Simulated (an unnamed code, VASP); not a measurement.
# Cross-check of ZnSe (Stilleite) between VASP and the unnamed code

One calculation is typed for both programs; each brings its own data sets. How far apart do they land? The cell is taken from a series of runs on this material, whose earlier steps may have relaxed, scaled, displaced or heated it; both programs get it as it stands.

Method: plane waves, with VASP 6.6.1 beside it; PBE, in the unnamed code.

## (1) Set-up

The structure is trigonal, space group R3m (No. 160). Conventional cell: a = 4.216 Å, b = 4.216 Å, c = 9.706 Å, α = 90.00°, β = 90.00°, γ = 120.00°. Nearest to Zn lie 4 Se at 2.48 to 2.55 Å. Nearest to Se lie 4 Zn at 2.48 to 2.55 Å. Farther neighbours and most contacts between anions are not listed.

## (2) VASP: zone-centre phonons, PBE

Second derivatives magnify differences that forces hide, and they need a tight electronic threshold.

Lines of VASP's logs that name or quote its potential files are left out.

File INCAR:

```
SYSTEM = ZnSe
PREC = Accurate
ENCUT = 500
EDIFF = 1E-08
NELM = 120
ISMEAR = 0
SIGMA = 0.01
LREAL = .FALSE.
ALGO = Normal
GGA = PE
NBANDS = 15
LORBIT = 11
LWAVE = .FALSE.
LCHARG = .FALSE.
ISIF = 2
IBRION = 8
LEPSILON = .TRUE.
LASPH = .TRUE.
GGA_COMPAT = .FALSE.
EFERMI = MIDGAP
KPAR = 2
```

File POSCAR:

```
ZnSe
1.0
   -0.1194102833      2.8615568155      2.8615568155
    2.8615568155     -0.1194102833      2.8615568155
    2.8615568155      2.8615568155     -0.1194102833
Zn Se
1 1
Direct
    0.0029068247      0.0029068247      0.0029068247
    0.7470931753      0.7470931753      0.7470931753
```

File KPOINTS:

```
Automatic mesh
0
Gamma
12 12 12
0 0 0
```

PAW data sets: Zn and Se (PBE family, release 64).

The run is started by

```sh
> mpirun -np 2 vasp_std
```

Numbers of over 12 decimals in the logs are rounded to 6 here.

The log of the run:

```text
[banner, memory and clock lines left out]
running    2 mpi-ranks, on    1 nodes
 distrk:  each k-point on    1 cores,    2 groups
 distr:  one band on    1 cores,    1 groups

 POSCAR found type information on POSCAR ZnSe
 POSCAR found :  2 types and       2 ions
 LDA part: xc-table for (Slater+PW92), standard interpolation
 POSCAR, INCAR and KPOINTS ok, starting setup
 FFT: planning ... GRIDC
 FFT: planning ... GRID_SOFT
 FFT: planning ... GRID
 WAVECAR not read
 entering main loop
       N       E                     dE             d eps       ncg     rms          rms(c)
DAV:   1     0.848226290148E+02    0.84823E+02   -0.86038E+03  5670   0.130E+03
DAV:   2    -0.566038553164E+00   -0.85389E+02   -0.80510E+02  6167   0.250E+02
DAV:   3    -0.623613778733E+01   -0.56701E+01   -0.56450E+01  6860   0.637E+01
DAV:   4    -0.628541365881E+01   -0.49276E-01   -0.49269E-01  6860   0.638E+00
DAV:   5    -0.628566162652E+01   -0.24797E-03   -0.24797E-03  7273   0.413E-01    0.408E+00
DAV:   6    -0.600211228630E+01    0.28355E+00   -0.58327E-01  8454   0.235E+01    0.316E+00
DAV:   7    -0.598458980214E+01    0.17522E-01   -0.15363E-01  6489   0.356E+00    0.135E+00
DAV:   8    -0.598449398833E+01    0.95814E-04   -0.44349E-03  6832   0.585E-01    0.409E-01
DAV:   9    -0.598479157145E+01   -0.29758E-03   -0.99293E-04  6734   0.245E-01    0.689E-02
DAV:  10    -0.598488454318E+01   -0.92972E-04   -0.11839E-04  7091   0.929E-02    0.148E-02
DAV:  11    -0.598489991828E+01   -0.15375E-04   -0.25400E-05  6490   0.456E-02    0.500E-03
DAV:  12    -0.598490124198E+01   -0.13237E-05   -0.29065E-06  7434   0.179E-02    0.337E-03
DAV:  13    -0.598490137469E+01   -0.13271E-06   -0.70454E-07  6426   0.807E-03    0.995E-04
DAV:  14    -0.598490143185E+01   -0.57160E-07   -0.44866E-08  7427   0.328E-03    0.237E-04
DAV:  15    -0.598490144104E+01   -0.91957E-08   -0.83154E-09  5005   0.154E-03
   1 F= -.59849014E+01 E0= -.59849014E+01  d E =0.000000E+00
 Linear response reoptimize wavefunctions to high precision
DAV:   1    -0.598490144814E+01   -0.70943E-08   -0.18633E-09  6811   0.357E-04
DAV:   2    -0.598490144814E+01   -0.36380E-11   -0.34619E-11  3444   0.489E-05
 Linear response G [H, r] |phi>, progress :
  Direction:   1
       N       E                     dE             d eps       ncg     rms
RMM:   1    -0.511771564960E+02   -0.51177E+02    0.15898E+02  9272   0.651E+01
RMM:   2    -0.525815518537E+02   -0.14044E+01   -0.84885E+00  9759   0.204E+01
RMM:   3    -0.527036651008E+02   -0.12211E+00   -0.24265E-01 10113   0.401E+00
RMM:   4    -0.527152327178E+02   -0.11568E-01   -0.20147E-02 10805   0.793E-01
RMM:   5    -0.527152691672E+02   -0.36449E-04   -0.13865E-03 10826   0.204E-01
RMM:   6    -0.527152980766E+02   -0.28909E-04   -0.21873E-04 11071   0.561E-02
RMM:   7    -0.527152956214E+02    0.24552E-05   -0.38639E-05 10907   0.176E-02
RMM:   8    -0.527152945518E+02    0.10696E-05   -0.16246E-05  9262   0.576E-03
RMM:   9    -0.527152939640E+02    0.58779E-06   -0.18064E-05  8416   0.210E-03
RMM:  10    -0.527152939061E+02    0.57923E-07   -0.24839E-05  7822   0.872E-04
RMM:  11    -0.527152938190E+02    0.87050E-07   -0.19321E-05  7088   0.475E-04
RMM:  12    -0.527152938496E+02   -0.30578E-07   -0.23458E-05  6589   0.325E-04
RMM:  13    -0.527152936877E+02    0.16193E-06   -0.19897E-05  5878   0.282E-04
RMM:  14    -0.527152936037E+02    0.83968E-07   -0.18449E-05  5240   0.268E-04
RMM:  15    -0.527152937108E+02   -0.10711E-06   -0.18870E-05  4633   0.266E-04
RMM:  16    -0.527152937277E+02   -0.16872E-07   -0.13320E-05  4242   0.264E-04
 Linear response G [H, r] |phi>, progress :
  Direction:   2
       N       E                     dE             d eps       ncg     rms
RMM:   1    -0.539738192208E+02   -0.53974E+02    0.12304E+02  9485   0.631E+01
RMM:   2    -0.568363415481E+02   -0.28625E+01   -0.77235E+00  9669   0.189E+01
RMM:   3    -0.569204008055E+02   -0.84059E-01   -0.23641E-01 10252   0.368E+00
RMM:   4    -0.569260911431E+02   -0.56903E-02   -0.18205E-02 10873   0.711E-01
RMM:   5    -0.569260060873E+02    0.85056E-04   -0.20710E-03 10790   0.180E-01
RMM:   6    -0.569259663905E+02    0.39697E-04   -0.34250E-04 11121   0.494E-02
RMM:   7    -0.569259525156E+02    0.13875E-04   -0.86807E-05 10945   0.155E-02
RMM:   8    -0.569259476814E+02    0.48341E-05   -0.70168E-05  9363   0.525E-03
RMM:   9    -0.569259464196E+02    0.12618E-05   -0.74223E-05  8464   0.204E-03
RMM:  10    -0.569259458577E+02    0.56191E-06   -0.70774E-05  7834   0.980E-04
RMM:  11    -0.569259457194E+02    0.13838E-06   -0.57379E-05  7069   0.629E-04
RMM:  12    -0.569259456113E+02    0.10803E-06   -0.67300E-05  6398   0.502E-04
RMM:  13    -0.569259455978E+02    0.13548E-07   -0.59245E-05  5783   0.471E-04
RMM:  14    -0.569259455308E+02    0.66982E-07   -0.76137E-05  5364   0.449E-04
RMM:  15    -0.569259455731E+02   -0.42287E-07   -0.55763E-05  4849   0.457E-04
 Linear response G [H, r] |phi>, progress :
  Direction:   3
[...]
RMM:   6    -0.101265384349E+01   -0.11059E-06    0.10241E-07  8606   0.207E-03
RMM:   7    -0.101265395328E+01   -0.10979E-06    0.90741E-09  6571   0.766E-04
RMM:   8    -0.101265394279E+01    0.10493E-07    0.24199E-07  6550   0.294E-04
RMM:   9    -0.101265396947E+01   -0.26684E-07   -0.50905E-10  6119   0.133E-04
[...]
RMM:   8    -0.102985155746E+01   -0.28117E-03   -0.10329E-05 24380   0.766E-03    0.151E-03
RMM:   9    -0.102983763520E+01    0.13922E-04   -0.19391E-06 23933   0.196E-03    0.538E-04
RMM:  10    -0.102984623201E+01   -0.85968E-05   -0.87212E-07 25494   0.108E-03    0.130E-04
RMM:  11    -0.102984746695E+01   -0.12349E-05   -0.29266E-07 23333   0.212E-04    0.471E-05
RMM:  12    -0.102984632390E+01    0.11430E-05   -0.74095E-08 19703   0.110E-04    0.993E-06
 change of polarisation eV/A/(eV/A) component  1 :     1.892     0.340    -0.358
 dielectric tensor                  component  1 :     7.877     1.234    -1.300
 Linear response to external field, progress :
  Direction:   2
       N       E                     dE             d eps       ncg     rms          rms(c)
RMM:   1    -0.880931024036E+00   -0.88093E+00   -0.38462E+00 21497   0.352E+00
RMM:   2    -0.999479675740E+00   -0.11855E+00   -0.17963E-02 25106   0.711E-01    0.148E+00
RMM:   3    -0.968064138021E+00    0.31416E-01   -0.27635E-02 24303   0.877E-01    0.822E-01
RMM:   4    -0.100634885204E+01   -0.38285E-01   -0.34788E-02 24980   0.982E-01    0.173E-01
RMM:   5    -0.102515565935E+01   -0.18807E-01   -0.12817E-03 23485   0.238E-01    0.379E-02
RMM:   6    -0.102821741806E+01   -0.30618E-02   -0.80464E-05 23657   0.636E-02    0.237E-02
RMM:   7    -0.102956566218E+01   -0.13482E-02   -0.23056E-05 24123   0.310E-02    0.365E-03
RMM:   8    -0.102984877577E+01   -0.28311E-03   -0.53466E-06 24288   0.769E-03    0.152E-03
RMM:   9    -0.102983506667E+01    0.13709E-04    0.93514E-07 23925   0.198E-03    0.541E-04
RMM:  10    -0.102984390443E+01   -0.88378E-05   -0.26058E-07 25456   0.109E-03    0.130E-04
RMM:  11    -0.102984522654E+01   -0.13221E-05   -0.31495E-08 23413   0.213E-04    0.473E-05
RMM:  12    -0.102984410720E+01    0.11193E-05    0.99984E-09 19720   0.111E-04    0.997E-06
 change of polarisation eV/A/(eV/A) component  2 :     0.232     1.892    -0.251
 dielectric tensor                  component  2 :     0.845     7.877    -0.913
 Linear response to external field, progress :
  Direction:   3
       N       E                     dE             d eps       ncg     rms          rms(c)
RMM:   1    -0.881839900082E+00   -0.88184E+00   -0.38553E+00 21472   0.352E+00
RMM:   2    -0.999500098433E+00   -0.11766E+00   -0.18123E-02 25109   0.710E-01    0.148E+00
RMM:   3    -0.968084537418E+00    0.31416E-01   -0.27754E-02 24304   0.877E-01    0.822E-01
RMM:   4    -0.100637050771E+01   -0.38286E-01   -0.34898E-02 24962   0.982E-01    0.173E-01
RMM:   5    -0.102518347844E+01   -0.18813E-01   -0.14494E-03 23490   0.238E-01    0.379E-02
RMM:   6    -0.102821870252E+01   -0.30352E-02   -0.61681E-05 23638   0.634E-02    0.237E-02
RMM:   7    -0.102956960579E+01   -0.13509E-02   -0.31106E-05 24113   0.310E-02    0.364E-03
RMM:   8    -0.102985067805E+01   -0.28107E-03   -0.51030E-06 24353   0.766E-03    0.151E-03
RMM:   9    -0.102983735761E+01    0.13320E-04   -0.11324E-06 23952   0.196E-03    0.537E-04
RMM:  10    -0.102984604543E+01   -0.86878E-05   -0.48844E-07 25485   0.108E-03    0.130E-04
RMM:  11    -0.102984732225E+01   -0.12768E-05   -0.19700E-07 23360   0.211E-04    0.469E-05
RMM:  12    -0.102984618003E+01    0.11422E-05   -0.20361E-08 19683   0.110E-04    0.987E-06
 change of polarisation eV/A/(eV/A) component  3 :     0.340    -0.358     1.892
 dielectric tensor                  component  3 :     1.235    -1.301     7.877
 Linear response DOF=           2
 Linear response progress:
  Degree of freedom:   1/  2
       N       E                     dE             d eps       ncg     rms          rms(c)
RMM:   1    -0.211785300985E+00   -0.21179E+00   -0.22078E-02 19955   0.190E+00
RMM:   2    -0.210506727476E+00    0.12786E-02   -0.19961E-03 22742   0.307E-01    0.755E-02
RMM:   3    -0.210153267646E+00    0.35346E-03   -0.26549E-05 25519   0.409E-02    0.460E-02
RMM:   4    -0.209666583562E+00    0.48668E-03   -0.20834E-05 25898   0.316E-02    0.280E-03
RMM:   5    -0.209665385065E+00    0.11985E-05   -0.24146E-08 26118   0.501E-03    0.151E-03
RMM:   6    -0.209664025526E+00    0.13595E-05   -0.31874E-07 26564   0.292E-03    0.387E-04
RMM:   7    -0.209662438197E+00    0.15873E-05    0.11608E-08 27595   0.585E-04    0.192E-04
RMM:   8    -0.209663105936E+00   -0.66774E-06   -0.93987E-09 27362   0.295E-04    0.375E-05
RMM:   9    -0.209663261597E+00   -0.15566E-06    0.41669E-10 27967   0.842E-05    0.890E-06
RMM:  10    -0.209663288960E+00   -0.27362E-07   -0.22958E-10 28759   0.209E-05    0.449E-06
RMM:  11    -0.209663327424E+00   -0.38464E-07    0.13490E-10 27742   0.111E-05    0.124E-06
RMM:  12    -0.209663329910E+00   -0.24865E-08   -0.21673E-10 24104   0.442E-06    0.426E-07
 first order change of Fermi-energy   0.26904E+00
 force on displaced ion       1 direction 1 :  -4.088  -0.375  -0.375
 Born effective charge ion    1 direction 1 :   2.199  -0.074  -0.074
 Linear response progress:
  Degree of freedom:   2/  2
       N       E                     dE             d eps       ncg     rms          rms(c)
RMM:   1    -0.827187849160E-01   -0.82719E-01    0.10489E-01 34789   0.159E+00
RMM:   2    -0.823511047983E-01    0.36768E-03   -0.27759E-03 22208   0.418E-01    0.102E-01
RMM:   3    -0.825547170942E-01   -0.20361E-03   -0.11955E-04 25022   0.853E-02    0.571E-02
RMM:   4    -0.829409473451E-01   -0.38623E-03   -0.37857E-05 25109   0.448E-02    0.731E-03
RMM:   5    -0.829602564626E-01   -0.19309E-04   -0.81133E-07 25376   0.828E-03    0.395E-03
RMM:   6    -0.829524728852E-01    0.77836E-05   -0.22832E-08 25014   0.256E-03    0.127E-03
RMM:   7    -0.829517688209E-01    0.70406E-06   -0.64385E-08 24407   0.977E-04    0.153E-04
RMM:   8    -0.829535873070E-01   -0.18185E-05   -0.93827E-09 23682   0.273E-04    0.607E-05
RMM:   9    -0.829537839668E-01   -0.19666E-06   -0.89075E-11 24555   0.150E-04    0.179E-05
RMM:  10    -0.829535710503E-01    0.21292E-06   -0.25786E-10 26243   0.301E-05    0.972E-06
RMM:  11    -0.829536218036E-01   -0.50753E-07   -0.83859E-10 23323   0.129E-05    0.313E-06
RMM:  12    -0.829536329759E-01   -0.11172E-07   -0.29189E-10 22479   0.512E-06    0.805E-07
RMM:  13    -0.829536321220E-01    0.85389E-09   -0.34307E-10 16503   0.207E-06    0.119E-07
 first order change of Fermi-energy  -0.26854E+00
 force on displaced ion       2 direction 1 :  -4.113  -0.356  -0.356
 Born effective charge ion    2 direction 1 :  -2.206   0.073   0.073
 Born effective charges drift removed
 Linear response finished
```

OUTCAR, selected parts (step 2):

```text
ion  position               nearest neighbor table
   1  0.003  0.003  0.003-   2 2.48   2 2.55   2 2.55   2 2.55
   2  0.747  0.747  0.747-   1 2.48   1 2.55   1 2.55   1 2.55

  LATTYP: Found a trigonal (rhomboedric) cell.
 ALAT       =     4.0486137915
 COS(alpha) =     0.4578722164

 Subroutine GETGRP returns: Found  6 space group operations
 (whereof  6 operations were pure point group operations)

The static configuration has the point symmetry C_3v.

 Found    189 irreducible k-points:

   k-points           NKPTS =    189   k-points in BZ     NKDIM =    189   number of bands    NBANDS=     15

   dimension x,y,z NGX =    30 NGY =   30 NGZ =   30
   dimension x,y,z NGXF=    60 NGYF=   60 NGZF=   60

   ENCUT  =  500.0 eV  36.75 Ry    6.06 a.u.   7.38  7.38  7.38*2*pi/ulx,y,z

   NELECT =      18.0000    total number of electrons

 k-points in reciprocal lattice and weights: Automatic mesh
   0.00000000  0.00000000  0.00000000       0.001
   0.08333333  0.00000000  0.00000000       0.003
   0.16666667  0.00000000 -0.00000000       0.003
   0.25000000  0.00000000  0.00000000       0.003
   0.33333333  0.00000000 -0.00000000       0.003
   0.41666667  0.00000000  0.00000000       0.003
   0.50000000  0.00000000  0.00000000       0.002
   0.08333333  0.08333333  0.00000000       0.003
   0.16666667  0.08333333  0.00000000       0.007
[...]
-0.41666667  0.50000000  0.41666667       0.003
   0.50000000  0.50000000  0.50000000       0.001

 average (electrostatic) potential at core
       1 -37.6435       2 -56.5243

  Total       -0.7988570     -0.7988570     -0.7988570      0.4268985      0.4268985      0.4268985
  in kB      -25.7033725    -25.7033725    -25.7033725     13.7355406     13.7355406     13.7355406
  external PRESSURE =     -25.7033725 kB  Pullay stress =       0.0000000 kB

  energy-cutoff  :      500.00
  volume of cell :       49.80
      direct lattice vectors                 reciprocal lattice vectors
    -0.119410283  2.861556816  2.861556816    -0.164156597  0.171305006  0.171305006
     2.861556816 -0.119410283  2.861556816     0.171305006 -0.164156597  0.171305006
     2.861556816  2.861556816 -0.119410283     0.171305006  0.171305006 -0.164156597

 POSITION                                       TOTAL-FORCE (eV/Angst)
 -----------------------------------------------------------------------------------
      0.01629      0.01629      0.01629         0.003720      0.003720      0.003720
      4.18649      4.18649      4.18649        -0.003720     -0.003720     -0.003720
 -----------------------------------------------------------------------------------
    total drift:                                0.000755      0.000755      0.000754

 MACROSCOPIC STATIC DIELECTRIC TENSOR (including local field effects in DFT)
 ------------------------------------------------------
           7.876605    -0.033169    -0.033169
          -0.033169     7.876605    -0.033169
          -0.033169    -0.033169     7.876605
 ------------------------------------------------------

 PIEZOELECTRIC TENSOR (including local field effects)  for field in x, y, z        (C/m^2)
          XX          YY          ZZ          XY          YZ          ZX
  --------------------------------------------------------------------------------
  x     0.06147    -0.05899    -0.05899     0.00316     0.74557     0.00316
  y    -0.05899     0.06147    -0.05899     0.00316     0.00316     0.74557
  z    -0.05899    -0.05899     0.06147     0.74557     0.00316     0.00316

 BORN EFFECTIVE CHARGES (including local field effects) (in |e|, cummulative output)
 ---------------------------------------------------------------------------------
 ion    1
    1     2.20238    -0.07398    -0.07398
    2    -0.07398     2.20238    -0.07398
    3    -0.07398    -0.07398     2.20238
 ion    2
    1    -2.20238     0.07398     0.07398
    2     0.07398    -2.20238     0.07398
    3     0.07398     0.07398    -2.20238

 Eigenvectors and eigenvalues of the dynamical matrix
 ----------------------------------------------------

   1 f  =    5.745725 THz    36.101454 2PiTHz  191.656750 cm-1    23.762398 meV
             X         Y         Z           dx          dy          dz
      0.016289  0.016289  0.016289     0.427262    0.427262    0.427262
      4.186489  4.186489  4.186489    -0.388305   -0.388305   -0.388305

   2 f  =    5.050364 THz    31.732371 2PiTHz  168.462000 cm-1    20.886617 meV
             X         Y         Z           dx          dy          dz
      0.016289  0.016289  0.016289    -0.317726   -0.284256    0.601982
      4.186489  4.186489  4.186489     0.290816    0.260181   -0.550997

   3 f  =    5.050364 THz    31.732371 2PiTHz  168.462000 cm-1    20.886617 meV
             X         Y         Z           dx          dy          dz
      0.016289  0.016289  0.016289    -0.511670    0.530993   -0.019323
      4.186489  4.186489  4.186489     0.468334   -0.486021    0.017687

   4 f/i=    0.003771 THz     0.023696 2PiTHz    0.125796 cm-1     0.015597 meV
             X         Y         Z           dx          dy          dz
      0.016289  0.016289  0.016289    -0.388305   -0.388305   -0.388305
      4.186489  4.186489  4.186489    -0.427262   -0.427262   -0.427262

   5 f/i=    0.014556 THz     0.091461 2PiTHz    0.485550 cm-1     0.060200 meV
             X         Y         Z           dx          dy          dz
      0.016289  0.016289  0.016289     0.216163    0.331109   -0.547272
      4.186489  4.186489  4.186489     0.236165    0.361747   -0.597912

   6 f/i=    0.014556 THz     0.091461 2PiTHz    0.485550 cm-1     0.060200 meV
             X         Y         Z           dx          dy          dz
      0.016289  0.016289  0.016289    -0.507133    0.440770    0.066364
      4.186489  4.186489  4.186489    -0.554059    0.481555    0.072504

 MACROSCOPIC STATIC DIELECTRIC TENSOR IONIC CONTRIBUTION
 ------------------------------------------------------
           4.419370    -0.622281    -0.622281
          -0.622281     4.419370    -0.622281
          -0.622281    -0.622281     4.419370
 ------------------------------------------------------

 ELASTIC MODULI CONTR FROM IONIC RELAXATION (kBar)
 Direction    XX          YY          ZZ          XY          YZ          ZX
 --------------------------------------------------------------------------------
 XX         -10.5808    -10.5363    -10.5363    -20.5855    -19.1527    -20.3946
 YY         -10.5363    -10.5808    -10.5363    -20.3946    -20.5855    -19.1527
 ZZ         -10.5363    -10.5363    -10.5808    -19.1527    -20.3946    -20.5855
 XY         -20.5855    -20.3946    -19.1527    -65.2841    -24.4758    -24.4758
 YZ         -19.1527    -20.5855    -20.3946    -24.4758    -65.2841    -24.4758
 ZX         -20.3946    -19.1527    -20.5855    -24.4758    -24.4758    -65.2841
 --------------------------------------------------------------------------------

 PIEZOELECTRIC TENSOR IONIC CONTR  for field in x, y, z        (C/m^2)
          XX          YY          ZZ          XY          YZ          ZX
  --------------------------------------------------------------------------------
  x    -0.09003    -0.10413    -0.10413    -0.01747    -0.47128    -0.07792
  y    -0.10413    -0.09003    -0.10413    -0.07792    -0.01747    -0.47128
  z    -0.10413    -0.10413    -0.09003    -0.47128    -0.07792    -0.01747
```

Energies printed during the response cycles are not total energies of the cell. With a direct gap this small, the dielectric response converges slowly with the mesh, so tensor and charges are uncertain; a mesh that holds the point of the least gap tends to give too large a tensor.

[end of part 1 of 2]

[Lines on the potential files, build, host, timing and source positions are cut from VASP's logs without a mark.]

[Logs are printed without paths, hosts, clocks, repeated set-up lines and the standing remarks that a program may print on its own settings, such as how far it seeks lower states.]

[Hosts, paths, dates, database ids (printed as entryN), source tags and the programs' standing remarks are cut or masked in the printed files.]

[VASP runs that did not converge can be left out without a line of their own.]
